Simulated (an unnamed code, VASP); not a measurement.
**AlCo in two plane-wave programs**

One calculation is typed for both programs; each brings its own data sets. How far apart do they land? The cell is taken from a series of runs on this material, whose earlier steps may have relaxed, scaled, displaced or heated it; both programs get it as it stands.

Main program and level: unnamed code; plane waves, with VASP 6.6.1 beside it; PBEsol.

### 1. The structure

The structure is tetragonal, space group P4/mmm (No. 123). Conventional cell: a = 2.813 Å, b = 2.813 Å, c = 2.850 Å, α = 90.00°, β = 90.00°, γ = 90.00°. Al has 8 Co at 2.45 Å nearest. Co has 8 Al at 2.45 Å nearest. Farther neighbours are not listed.

Coordinates:

```xyz
2
Lattice="2.8131 0.0000 0.0000 0.0000 2.8131 0.0000 0.0000 0.0000 2.8504" Properties=species:S:1:pos:R:3 pbc="T T T"
Al    0.0000    0.0000    0.0000
Co    1.4066    1.4066    1.4252
```

### 2. VASP: zone-centre phonons, PBEsol

Second derivatives magnify differences that forces hide, and they need a tight electronic threshold.

Lines of VASP's logs that name or quote its potential files are left out.

INCAR

```
SYSTEM = AlCo
PREC = Accurate
ENCUT = 600
EDIFF = 1E-08
NELM = 120
ISMEAR = 1
SIGMA = 0.2
LREAL = .FALSE.
ALGO = Normal
GGA = PS
NBANDS = 12
LASPH = .TRUE.
LORBIT = 11
LWAVE = .FALSE.
LCHARG = .FALSE.
ISIF = 2
IBRION = 8
GGA_COMPAT = .FALSE.
KPAR = 2
```

POSCAR

```
AlCo
1.0
    2.8131462006      0.0000000000      0.0000000000
    0.0000000000      2.8131462006      0.0000000000
    0.0000000000      0.0000000000      2.8504310167
Al Co
1 1
Direct
    0.0000000000      0.0000000000      0.0000000000
    0.5000000000      0.5000000000      0.5000000000
```

KPOINTS

```
Automatic mesh
0
Gamma
16 16 16
0 0 0
```

The projector-augmented-wave data sets are Al and Co (PBE family, release 64).

Command:

```bash
mpirun -np 2 vasp_std
```

Numbers of over 12 decimals in the logs are rounded to 6 here.

The program printed:

```text
[banner, memory and clock lines left out]
running    2 mpi-ranks, on    1 nodes
 distrk:  each k-point on    1 cores,    2 groups
 distr:  one band on    1 cores,    1 groups

 POSCAR found type information on POSCAR AlCo
 POSCAR found :  2 types and       2 ions
|                                                                             |
|               ----> ADVICE to this user running VASP <----                  |
|                                                                             |
|     You enforced a specific xc type in the INCAR file but a different       |
|     [... a line on the potential file left out ...]
|     I HOPE YOU KNOW WHAT YOU ARE DOING!                                     |
|                                                                             |

 LDA part: xc-table for (Slater+PW92), standard interpolation
 POSCAR, INCAR and KPOINTS ok, starting setup
 FFT: planning ... GRIDC
 FFT: planning ... GRID_SOFT
 FFT: planning ... GRID
 WAVECAR not read
 entering main loop
       N       E                     dE             d eps       ncg     rms          rms(c)
DAV:   1     0.395290993605E+02    0.39529E+02   -0.58634E+03  9792   0.119E+03
DAV:   2    -0.132088439560E+02   -0.52738E+02   -0.48655E+02  9948   0.192E+02
DAV:   3    -0.149707945709E+02   -0.17620E+01   -0.17432E+01 11828   0.415E+01
DAV:   4    -0.149980407935E+02   -0.27246E-01   -0.27236E-01 10908   0.458E+00
DAV:   5    -0.149989501640E+02   -0.90937E-03   -0.90934E-03 11976   0.935E-01    0.135E+01
DAV:   6    -0.179053312445E+02   -0.29064E+01   -0.68109E+01 10824   0.113E+02    0.181E+01
DAV:   7    -0.131259339009E+02    0.47794E+01   -0.31606E+01 10924   0.717E+01    0.195E+00
DAV:   8    -0.130938711776E+02    0.32063E-01   -0.21058E-01 10608   0.371E+00    0.118E+00
DAV:   9    -0.130794289186E+02    0.14442E-01   -0.22685E-02 13008   0.190E+00    0.319E-01
DAV:  10    -0.130789020729E+02    0.52685E-03   -0.47024E-04 11272   0.178E-01    0.143E-01
DAV:  11    -0.130788800246E+02    0.22048E-04   -0.23244E-05 12068   0.432E-02    0.101E-02
DAV:  12    -0.130788792825E+02    0.74203E-06   -0.22550E-06 13036   0.160E-02    0.544E-03
DAV:  13    -0.130788792367E+02    0.45797E-07   -0.13355E-07 11884   0.321E-03    0.128E-03
DAV:  14    -0.130788792712E+02   -0.34431E-07   -0.56355E-09  6808   0.659E-04    0.392E-04
DAV:  15    -0.130788792760E+02   -0.48436E-08   -0.88513E-10  5596   0.325E-04
   1 F= -.13078879E+02 E0= -.13079323E+02  d E =0.133258E-02
 Linear response reoptimize wavefunctions to high precision
DAV:   1    -0.130788792808E+02   -0.47798E-08   -0.27423E-10  6192   0.138E-04
DAV:   2    -0.130788792808E+02   -0.11255E-10   -0.43168E-11  5424   0.748E-05
 Linear response DOF=           4
 Linear response progress:
  Degree of freedom:   1/  4
       N       E                     dE             d eps       ncg     rms          rms(c)
RMM:   1    -0.595003239233E-02   -0.59500E-02    0.12007E-03 38989   0.623E-01
RMM:   2    -0.565226459828E-02    0.29777E-03   -0.13352E-04 26311   0.221E-01    0.592E-02
RMM:   3    -0.564182563544E-02    0.10439E-04   -0.10957E-04 28383   0.809E-02    0.293E-02
RMM:   4    -0.572001331074E-02   -0.78188E-04   -0.43087E-05 28383   0.485E-02    0.586E-03
RMM:   5    -0.572663112224E-02   -0.66178E-05   -0.26576E-06 28999   0.121E-02    0.225E-03
RMM:   6    -0.572844946861E-02   -0.18183E-05   -0.14896E-07 27447   0.358E-03    0.114E-03
RMM:   7    -0.572850190504E-02   -0.52436E-07   -0.25015E-08 26411   0.200E-03    0.604E-04
RMM:   8    -0.572835853924E-02    0.14337E-06   -0.67216E-09 30741   0.612E-04    0.313E-04
RMM:   9    -0.572868451304E-02   -0.32597E-06   -0.46845E-10 30994   0.170E-04    0.927E-06
RMM:  10    -0.572865456514E-02    0.29948E-07    0.76001E-11 31320   0.517E-05    0.170E-05
RMM:  11    -0.572867183178E-02   -0.17267E-07    0.33089E-11 30590   0.175E-05    0.349E-06
RMM:  12    -0.572866900000E-02    0.28318E-08    0.26227E-11 30939   0.764E-06    0.558E-07
 first order change of Fermi-energy   0.46819E-04
 force on displaced ion       1 direction 1 :  -7.807   0.000   0.000
 Linear response progress:
  Degree of freedom:   2/  4
       N       E                     dE             d eps       ncg     rms          rms(c)
RMM:   1    -0.617746891715E-02   -0.61775E-02    0.23828E-03 21561   0.646E-01
RMM:   2    -0.588562720302E-02    0.29184E-03   -0.98795E-05 14580   0.229E-01    0.616E-02
RMM:   3    -0.587155918705E-02    0.14068E-04   -0.12455E-04 15701   0.858E-02    0.300E-02
RMM:   4    -0.595225214759E-02   -0.80693E-04   -0.47519E-05 15730   0.507E-02    0.605E-03
RMM:   5    -0.595877179350E-02   -0.65196E-05   -0.30244E-06 16000   0.127E-02    0.235E-03
RMM:   6    -0.596050357332E-02   -0.17318E-05   -0.19887E-07 14708   0.451E-03    0.147E-03
RMM:   7    -0.596070123559E-02   -0.19766E-06   -0.43057E-08 14475   0.257E-03    0.619E-04
RMM:   8    -0.596055330381E-02    0.14793E-06   -0.87151E-09 17072   0.723E-04    0.329E-04
RMM:   9    -0.596089299011E-02   -0.33969E-06   -0.57688E-10 16991   0.184E-04    0.131E-05
RMM:  10    -0.596086154045E-02    0.31450E-07   -0.13976E-10 17393   0.533E-05    0.226E-05
RMM:  11    -0.596087646569E-02   -0.14925E-07    0.14936E-11 16995   0.170E-05    0.635E-06
RMM:  12    -0.596087531076E-02    0.11549E-08    0.10209E-11 16686   0.704E-06    0.690E-07
 first order change of Fermi-energy  -0.35399E-04
 force on displaced ion       1 direction 3 :  -0.000   0.000  -7.850
 Linear response progress:
  Degree of freedom:   3/  4
       N       E                     dE             d eps       ncg     rms          rms(c)
RMM:   1    -0.167566983784E+00   -0.16757E+00   -0.10439E-01 26082   0.259E+00
RMM:   2    -0.167334856032E+00    0.23213E-03   -0.26465E-03 26247   0.533E-01    0.168E-01
RMM:   3    -0.167245679459E+00    0.89177E-04   -0.17457E-04 27524   0.111E-01    0.100E-01
RMM:   4    -0.167599959925E+00   -0.35428E-03   -0.22914E-04 29150   0.115E-01    0.738E-03
RMM:   5    -0.167569003063E+00    0.30957E-04   -0.53588E-06 30019   0.242E-02    0.550E-03
RMM:   6    -0.167555253863E+00    0.13749E-04   -0.33336E-07 27203   0.672E-03    0.428E-03
RMM:   7    -0.167515886258E+00    0.39368E-04   -0.12865E-07 25210   0.491E-03    0.248E-04
RMM:   8    -0.167513333607E+00    0.25527E-05   -0.24662E-08 31172   0.150E-03    0.219E-04
RMM:   9    -0.167514511004E+00   -0.11774E-05   -0.31725E-09 31355   0.399E-04    0.554E-05
RMM:  10    -0.167514798671E+00   -0.28767E-06   -0.79058E-10 32501   0.127E-04    0.197E-05
RMM:  11    -0.167514813651E+00   -0.14980E-07   -0.73044E-10 32009   0.433E-05    0.315E-06
RMM:  12    -0.167514826578E+00   -0.12928E-07   -0.73762E-10 32219   0.228E-05    0.116E-06
RMM:  13    -0.167514819584E+00    0.69940E-08   -0.75245E-10 30224   0.158E-05    0.524E-07
 first order change of Fermi-energy   0.12790E-02
 force on displaced ion       2 direction 1 :  -7.800   0.000   0.000
 Linear response progress:
  Degree of freedom:   4/  4
       N       E                     dE             d eps       ncg     rms          rms(c)
RMM:   1    -0.168151080390E+00   -0.16815E+00   -0.10546E-01 14527   0.258E+00
RMM:   2    -0.167782134481E+00    0.36895E-03   -0.26323E-03 14566   0.535E-01    0.167E-01
RMM:   3    -0.167720744439E+00    0.61390E-04   -0.17538E-04 15245   0.110E-01    0.999E-02
RMM:   4    -0.168099916890E+00   -0.37917E-03   -0.21513E-04 16186   0.111E-01    0.774E-03
RMM:   5    -0.168070523804E+00    0.29393E-04   -0.56556E-06 16519   0.255E-02    0.654E-03
RMM:   6    -0.168057709353E+00    0.12814E-04   -0.60569E-07 14574   0.942E-03    0.413E-03
RMM:   7    -0.168017295925E+00    0.40413E-04   -0.15341E-07 16186   0.413E-03    0.165E-04
RMM:   8    -0.168015686535E+00    0.16094E-05   -0.84175E-09 17463   0.732E-04    0.785E-05
RMM:   9    -0.168015799953E+00   -0.11342E-06   -0.12599E-09 17477   0.187E-04    0.189E-05
RMM:  10    -0.168015674059E+00    0.12589E-06   -0.52222E-11 17824   0.679E-05    0.547E-06
RMM:  11    -0.168015689683E+00   -0.15624E-07   -0.27955E-10 18006   0.253E-05    0.246E-06
RMM:  12    -0.168015671598E+00    0.18085E-07   -0.24402E-10 17606   0.146E-05    0.759E-07
RMM:  13    -0.168015677313E+00   -0.57152E-08   -0.25757E-10 13465   0.126E-05    0.166E-07
 first order change of Fermi-energy   0.34209E-02
 force on displaced ion       2 direction 3 :  -0.000  -0.000  -7.852
 Linear response finished
```

Hardware: 2 MPI ranks of Intel Xeon 6975P-C (Granite Rapids), shared host.

OUTCAR, selected parts (step 2):

```text
ion  position               nearest neighbor table
   1  0.000  0.000  0.000-   2 2.45   2 2.45   2 2.45   2 2.45   2 2.45   2 2.45   2 2.45   2 2.45

  LATTYP: Found a simple tetragonal cell.
 ALAT       =     2.8131462006
 C/A-ratio  =     1.0132537783

 Subroutine GETGRP returns: Found 16 space group operations
 (whereof 16 operations were pure point group operations)

The static configuration has the point symmetry D_4h.

 Found    405 irreducible k-points:

   k-points           NKPTS =    405   k-points in BZ     NKDIM =    405   number of bands    NBANDS=     12

   dimension x,y,z NGX =    24 NGY =   24 NGZ =   24
   dimension x,y,z NGXF=    48 NGYF=   48 NGZF=   48

   ENCUT  =  600.0 eV  44.10 Ry    6.64 a.u.   5.62  5.62  5.69*2*pi/ulx,y,z

   NELECT =      12.0000    total number of electrons

 k-points in reciprocal lattice and weights: Automatic mesh
   0.00000000  0.00000000  0.00000000       0.000
   0.06250000  0.00000000  0.00000000       0.001
   0.12500000  0.00000000  0.00000000       0.001
   0.18750000  0.00000000  0.00000000       0.001
   0.25000000  0.00000000  0.00000000       0.001
   0.31250000  0.00000000  0.00000000       0.001
   0.37500000  0.00000000  0.00000000       0.001
   0.43750000  0.00000000  0.00000000       0.001
   0.50000000  0.00000000  0.00000000       0.000
[...]
0.50000000  0.43750000  0.50000000       0.001
   0.50000000  0.50000000  0.50000000       0.000

 average (electrostatic) potential at core
       1 -68.5611       2 -77.3064

  Total        0.0113925      0.0113925     -0.2606975      0.0000000      0.0000000      0.0000000
  in kB        0.8091578      0.8091578    -18.5162225      0.0000000      0.0000000      0.0000000
  external PRESSURE =      -5.6326356 kB  Pullay stress =       0.0000000 kB

  energy-cutoff  :      600.00
  volume of cell :       22.56
      direct lattice vectors                 reciprocal lattice vectors
     2.813146201  0.000000000  0.000000000     0.355473882  0.000000000  0.000000000
     0.000000000  2.813146201  0.000000000     0.000000000  0.355473882  0.000000000
     0.000000000  0.000000000  2.850431017     0.000000000  0.000000000  0.350824136

 POSITION                                       TOTAL-FORCE (eV/Angst)
 -----------------------------------------------------------------------------------
      0.00000      0.00000      0.00000         0.000000      0.000000      0.000000
      1.40657      1.40657      1.42522         0.000000      0.000000      0.000000
 -----------------------------------------------------------------------------------
    total drift:                                0.000000      0.000000     -0.000000

 Eigenvectors and eigenvalues of the dynamical matrix
 ----------------------------------------------------

   1 f  =   10.181871 THz    63.974585 2PiTHz  339.630674 cm-1    42.108818 meV
             X         Y         Z           dx          dy          dz
      0.000000  0.000000  0.000000     0.000000    0.000000    0.828182
      1.406573  1.406573  1.425216    -0.000000   -0.000000   -0.560460

   2 f  =   10.151872 THz    63.786091 2PiTHz  338.629989 cm-1    41.984749 meV
             X         Y         Z           dx          dy          dz
      0.000000  0.000000  0.000000     0.418513    0.714829   -0.000000
      1.406573  1.406573  1.425216    -0.283059   -0.483470    0.000000

   3 f  =   10.151872 THz    63.786091 2PiTHz  338.629989 cm-1    41.984749 meV
             X         Y         Z           dx          dy          dz
      0.000000  0.000000  0.000000     0.714829   -0.418513    0.000000
      1.406573  1.406573  1.425216    -0.483470    0.283059   -0.000000

   4 f/i=    0.000750 THz     0.004714 2PiTHz    0.025025 cm-1     0.003103 meV
             X         Y         Z           dx          dy          dz
      0.000000  0.000000  0.000000     0.000000   -0.000000    0.560460
      1.406573  1.406573  1.425216     0.000000   -0.000000    0.828182

   5 f/i=    0.001977 THz     0.012423 2PiTHz    0.065952 cm-1     0.008177 meV
             X         Y         Z           dx          dy          dz
      0.000000  0.000000  0.000000    -0.558999    0.037234    0.000000
      1.406573  1.406573  1.425216    -0.826501    0.055052    0.000000

   6 f/i=    0.001977 THz     0.012423 2PiTHz    0.065952 cm-1     0.008177 meV
             X         Y         Z           dx          dy          dz
      0.000000  0.000000  0.000000     0.037234    0.558999    0.000000
      1.406573  1.406573  1.425216     0.055052    0.826501    0.000000

 ELASTIC MODULI CONTR FROM IONIC RELAXATION (kBar)
 Direction    XX          YY          ZZ          XY          YZ          ZX
 --------------------------------------------------------------------------------
 XX           0.0000      0.0000      0.0000      0.0000      0.0000      0.0000
 YY           0.0000      0.0000      0.0000      0.0000      0.0000      0.0000
 ZZ           0.0000      0.0000      0.0000      0.0000      0.0000      0.0000
 XY           0.0000      0.0000      0.0000      0.0000      0.0000      0.0000
 YZ           0.0000      0.0000      0.0000      0.0000      0.0000      0.0000
 ZX           0.0000      0.0000      0.0000      0.0000      0.0000      0.0000
 --------------------------------------------------------------------------------
```

This run has no spin polarisation, so a moment on Co, if there is one, isn't seen.

(Part 1 of 2 ends here.)

[Lines on the potential files, build, host, timing and source positions are cut from VASP's logs without a mark.]

[Logs are printed without paths, hosts, clocks, repeated set-up lines and the standing remarks that a program may print on its own settings, such as how far it seeks lower states.]

[Hosts, paths, dates, database ids (printed as entryN), source tags and the programs' standing remarks are cut or masked in the printed files.]

[VASP runs that did not converge can be left out without a line of their own.]
